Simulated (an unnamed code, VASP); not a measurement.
## Cross-check of BPO4 between VASP and the unnamed code

One calculation is typed for both programs; each brings its own data sets. How far apart do they land? The cell is taken from a series of runs on this material, whose earlier steps may have relaxed, scaled, displaced or heated it; both programs get it as it stands.

Main program and level: unnamed code; plane waves, with VASP 6.6.1 beside it; LDA and PBE.

**1. The structure**

Symmetry: I-4, No. 82, tetragonal system. The conventional cell has a = 4.344 Å, b = 4.344 Å, c = 6.654 Å, α = 90.00°, β = 90.00°, γ = 90.00°. Nearest to B lie 4 O at 1.46 Å. P has 4 O at 1.54 Å nearest. Nearest to O lie 1 B at 1.46 Å and 1 P at 1.54 Å. Farther neighbours and most contacts between anions are not listed.

Coordinates:

```cif
data_structure
_symmetry_space_group_name_H-M 'P 1'
_symmetry_Int_Tables_number 1
_cell_length_a 4.5279
_cell_length_b 4.5279
_cell_length_c 4.5279
_cell_angle_alpha 122.672
_cell_angle_beta 122.672
_cell_angle_gamma 85.431
_cell_volume 62.77
loop_
_atom_site_label
_atom_site_type_symbol
_atom_site_fract_x
_atom_site_fract_y
_atom_site_fract_z
_atom_site_occupancy
B1 B 0.25000 0.75000 0.50000 1
P2 P 0.00000 0.00000 0.00000 1
O3 O 0.26935 0.38653 0.40185 1
O4 O 0.61347 0.01531 0.88281 1
O5 O 0.98469 0.86750 0.59815 1
O6 O 0.13250 0.73065 0.11719 1
```

**2. The unnamed code: dielectric response, LDA**

The unnamed code runs on its default PAW (the set named soft_2) files.

The response to a field tests empty states and converges slowly with the mesh.

input.yaml reads:

```yaml
crystal:
  lattice:
    - [-2.171922172, 2.171922172, 3.3267978731]
    - [2.171922172, -2.171922172, 3.3267978731]
    - [2.171922172, 2.171922172, -3.3267978731]
  atoms:
    - { symbol: B, position: [0.25, 0.75, 0.5] }
    - { symbol: P, position: [0.0, 0.0, 0.0] }
    - { symbol: O, position: [0.2693470966, 0.3865346603, 0.4018494351] }
    - { symbol: O, position: [0.6134653397, 0.0153147748, 0.8828124362] }
    - { symbol: O, position: [0.9846852252, 0.8674976615, 0.5981505649] }
    - { symbol: O, position: [0.1325023385, 0.7306529034, 0.1171875638] }
kpoints:
  mp_grid: { grid: [6, 6, 6] }
hamiltonian:
  xc: lda
scf:
  occupations: { method: fixed }
output:
  eigenvalues: true
dielectric: {}
```

On the command line:

```console
dft run input.yaml --threads 8 --pin off --max-ram 16384MiB --backend cpu --events-out ev --progress --plain --runs-dir out
```

Numbers of over 12 decimals in the logs are rounded to 6 here.

What it wrote:

```text
Engine: dft, aarch64-unknown-linux-gnu
Pseudopotentials: kind: paw
Pseudopotential: B, paw, valence charge 3, recommended cutoff 420 eV (normal), B.paw
Pseudopotential: P, paw, valence charge 5, recommended cutoff 420 eV (normal), P.paw
Pseudopotential: O, paw, valence charge 6, recommended cutoff 420 eV (normal), O.paw
Functional definition: SPW92
  exchange = slater_x
  correlation = pw_c
Crystal: 6 atoms, lattice volume = 62.773 Å³
Basis set: ecut = 420 eV, 1251 PW (Γ), exchange–correlation on 64×64×64 points (8 copies of the dense FFT grid, shifted against one another)
Bands: 22, of which v1, the nominal top of the filled ones, is band 16 counted from 1 (15 counted from 0)
Symmetry: 4 space group operations
k-points: 112 of 216 (irreducible under 1 space group operation, time reversal used)
Non-local potential: B, projectors of the file, l = 0: 2, l = 1: 2, l = 2: 1
Non-local potential: P, projectors of the file, l = 0: 2, l = 1: 2, l = 2: 2
Non-local potential: O, projectors of the file, l = 0: 2, l = 1: 2, l = 2: 1
PAW form: soft (Blöchl's): semilocal exchange-correlation on the pseudo side does not see the compensation charge
PAW frozen core: B, regenerated for the run's functional, and the local potential with it (the file was generated under x = pbe(κ = 0.804, μ = 0.219515), c = pbe(β = 0.066725))
PAW frozen core: P, regenerated for the run's functional, and the local potential with it (the file was generated under x = pbe(κ = 0.804, μ = 0.219515), c = pbe(β = 0.066725))
PAW frozen core: O, regenerated for the run's functional, and the local potential with it (the file was generated under x = pbe(κ = 0.804, μ = 0.219515), c = pbe(β = 0.066725))
PAW one-centre angular grid: B, 110 points (default); XC on 64 Gauss nodes
PAW one-centre angular grid: P, 110 points (default); XC on 64 Gauss nodes
PAW one-centre angular grid: O, 110 points (default); XC on 64 Gauss nodes
Initial density: superposition of atomic densities (neutral atoms: chi_scale 0, normalization atom), corrected by the library's trained network
Initial wavefunctions: pseudopotential atomic-orbital guess
Functional: x = slater, c = lda
SCF iter   1: F=—  HF=-3101.064290 eV  |F-HF|=—  |Δ(HF+E_count)|=         —  Δρ=1.27e-2  dr2=8.23e-2  ethr=1.77e-3  ⟨swp⟩=5.5  Hψ=12500  notcnv=0  defer=365
preconditioner: auto → none  [insulator: Δε(μ)=7.144 eV  Ē_g=17.730 eV  n_scr=14 (ndim 8)  ℏωp=26.5 eV  f_vac=0.126  ε∞_Penn≈3.2]
SCF iter   2: F=—  HF=-3101.042058 eV  |F-HF|=—  |Δ(HF+E_count)|=   2.22e-2  Δρ=5.38e-3  dr2=8.04e-3  ethr=2.57e-4  ⟨swp⟩=2.4  Hψ=4893  notcnv=0  defer=448
SCF iter   3: F=—  HF=-3101.039326 eV  |F-HF|=—  |Δ(HF+E_count)|=   2.73e-3  Δρ=1.72e-3  dr2=7.31e-4  ethr=2.51e-5  ⟨swp⟩=2.9  Hψ=3982  notcnv=0  defer=448
SCF iter   4: F=—  HF=-3101.039117 eV  |F-HF|=—  |Δ(HF+E_count)|=   2.09e-4  Δρ=2.76e-4  dr2=7.19e-5  ethr=2.28e-6  ⟨swp⟩=3.0  Hψ=4277  notcnv=0  defer=448
SCF iter   5: F=—  HF=-3101.039091 eV  |F-HF|=—  |Δ(HF+E_count)|=   2.57e-5  Δρ=7.97e-5  dr2=1.51e-6  ethr=2.25e-7  ⟨swp⟩=2.0  Hψ=3574  notcnv=0  defer=432
SCF iter   6: F=—  HF=-3101.039092 eV  |F-HF|=—  |Δ(HF+E_count)|=   4.30e-7  Δρ=2.11e-5  dr2=7.95e-8  ethr=4.71e-9  ⟨swp⟩=2.7  Hψ=4012  notcnv=0  defer=435
SCF iter   7: F=—  HF=-3101.039092 eV  |F-HF|=—  |Δ(HF+E_count)|=   2.43e-9  Δρ=2.39e-6  dr2=2.27e-9  ethr=2.48e-10  ⟨swp⟩=2.7  Hψ=3944  notcnv=0  defer=429
SCF iter   8: F=-3101.039092 eV  HF=-3101.039092 eV  |F-HF|=9.55e-12  |Δ(HF+E_count)|=  6.03e-10  Δρ=3.25e-7  dr2=2.54e-11  ethr=1.00e-12  ⟨swp⟩=12.0  Hψ=13999  notcnv=0
SCF 1 converged in 8 iterations: F = -3101.039092 eV  dr2 = 2.54e-11
  greatest PAW one-centre occupation: 0.859 electrons in one spin orbital (limit 2), on the O atom at site 5 (counted from 0), in its partial waves of l = 0
NSCF: frozen V_eff on 4 k-points
DFPT response loops at Γ: preconditioner auto → none (the input reference at scf.mixing.eps_inf says where Resta's filter doesn't serve); β = 0.50; Broyden in place of MSR1
SCF converged after 8 iterations
Free energy (F): -3101.039092 eV
Harris-Foulkes:  -3101.039092 eV  (|F-HF|=9.55e-12)
Internal energy: -3101.039092 eV  (E = F + TS)
E sigma→0 (E₀):  -3101.039092 eV
Fermi energy:    2.609025 eV
--- Per-component energies (eV) ---
  E_band       = -148.873469
  E_kinetic    = 835.107469
  E_local      = -1971.960428  (includes V_loc(G=0)·N_el)
  E_nonlocal   = 243.911917
  E_hartree    = 690.043347
  E_xc         = -383.864649
  E_vxc        = -472.936981  (∫ρ·V_xc dr)
  E_paw        = -1204.905250  (= ΣΔE_a)
  E_vpaw       = -163.092475  (= ΣTr[D̂ρ^β])
  E_aug_tail   = 0.010382  (compensation charges beyond the density's cutoff)
  E_ewald      = -1309.932752
  E_core_change = 0.550872  (= ΣΔE_core)
  E_smearing   = -0.000000  (= −TS)
  E_closure    = 0.000000  (closes the sum)
  Σ components = -3101.039092   (vs F -3101.039092, Δ=0.00e0)
--- Band table (eV; the first three rows and the last of 112) ---
  k-point 0: bands = [... 12 lower, 1.4143, 1.5608, 2.3500, 2.3500, 9.8796, 10.8893, 13.2178, 13.2178, ... 2 higher]
  k-point 1: bands = [... 12 lower, 1.3419, 1.4929, 2.3546, 2.4150, 10.5626, 11.2650, 12.8751, 13.1813, ... 2 higher]
  k-point 2: bands = [... 12 lower, 1.3771, 1.9644, 2.3345, 2.5261, 11.7045, 11.9693, 12.3597, 13.3994, ... 2 higher]
  k-point 111: bands = [... 12 lower, 0.4857, 0.6186, 2.6090, 2.6090, 11.9589, 11.9589, 12.3705, 12.4820, ... 2 higher]
--- Dielectric response (ions clamped): 2 representative field directions + reference, on 112 of 216 k-points (Σ response iterations 16) ---
  k mesh reduced under 1 symmetry operation, with k and −k counted as one. Each operation leaves every solved perturbation unchanged. A smaller set is not considered because the run solves the response to a homogeneous field
  ε∞ (high-frequency dielectric tensor):
        2.665871    -0.000000    -0.000000
        0.000000     2.665871     0.000000
       -0.000000    -0.000000     2.687672
  Born effective charges Z* (e; rows j = field, columns β = displacement):
    site 0:
         2.69753   -0.55961    0.00000
         0.55961    2.69753   -0.00000
        -0.00000   -0.00000    2.81703
    site 1:
         3.73207    0.51175    0.00000
        -0.51175    3.73207    0.00000
        -0.00000   -0.00000    3.78808
    site 2:
        -2.13863    0.00002   -0.92621
        -0.02391   -1.07616   -0.00507
        -0.89959   -0.00726   -1.65128
    site 3:
        -1.07616    0.02391    0.00507
        -0.00002   -2.13863   -0.92621
         0.00726   -0.89959   -1.65128
    site 4:
        -2.13863    0.00002    0.92621
        -0.02391   -1.07616    0.00507
         0.89959    0.00726   -1.65128
    site 5:
        -1.07616    0.02391   -0.00507
        -0.00002   -2.13863    0.92621
        -0.00726    0.89959   -1.65128
  Z* charge neutrality: 7.207e-6 e pre-enforcement
  k-mesh period / interband length: 27.2 Å / 1.03 Å = 26.39 at k = (0.0000, 0.0000, 0.0000), direct gap 7.530 eV — 14 or more, which is no proof of convergence
```

The job ended after 24 s (8 threads of Arm Neoverse N1, shared host; peak memory 0.77 GiB).

(Part 1 of 3 ends here.)

[Lines on the potential files, build, host, timing and source positions are cut from VASP's logs without a mark.]

[Logs are printed without paths, hosts, clocks, repeated set-up lines and the standing remarks that a program may print on its own settings, such as how far it seeks lower states.]

[Hosts, paths, dates, database ids (printed as entryN), source tags and the programs' standing remarks are cut or masked in the printed files.]

[VASP runs that did not converge can be left out without a line of their own.]
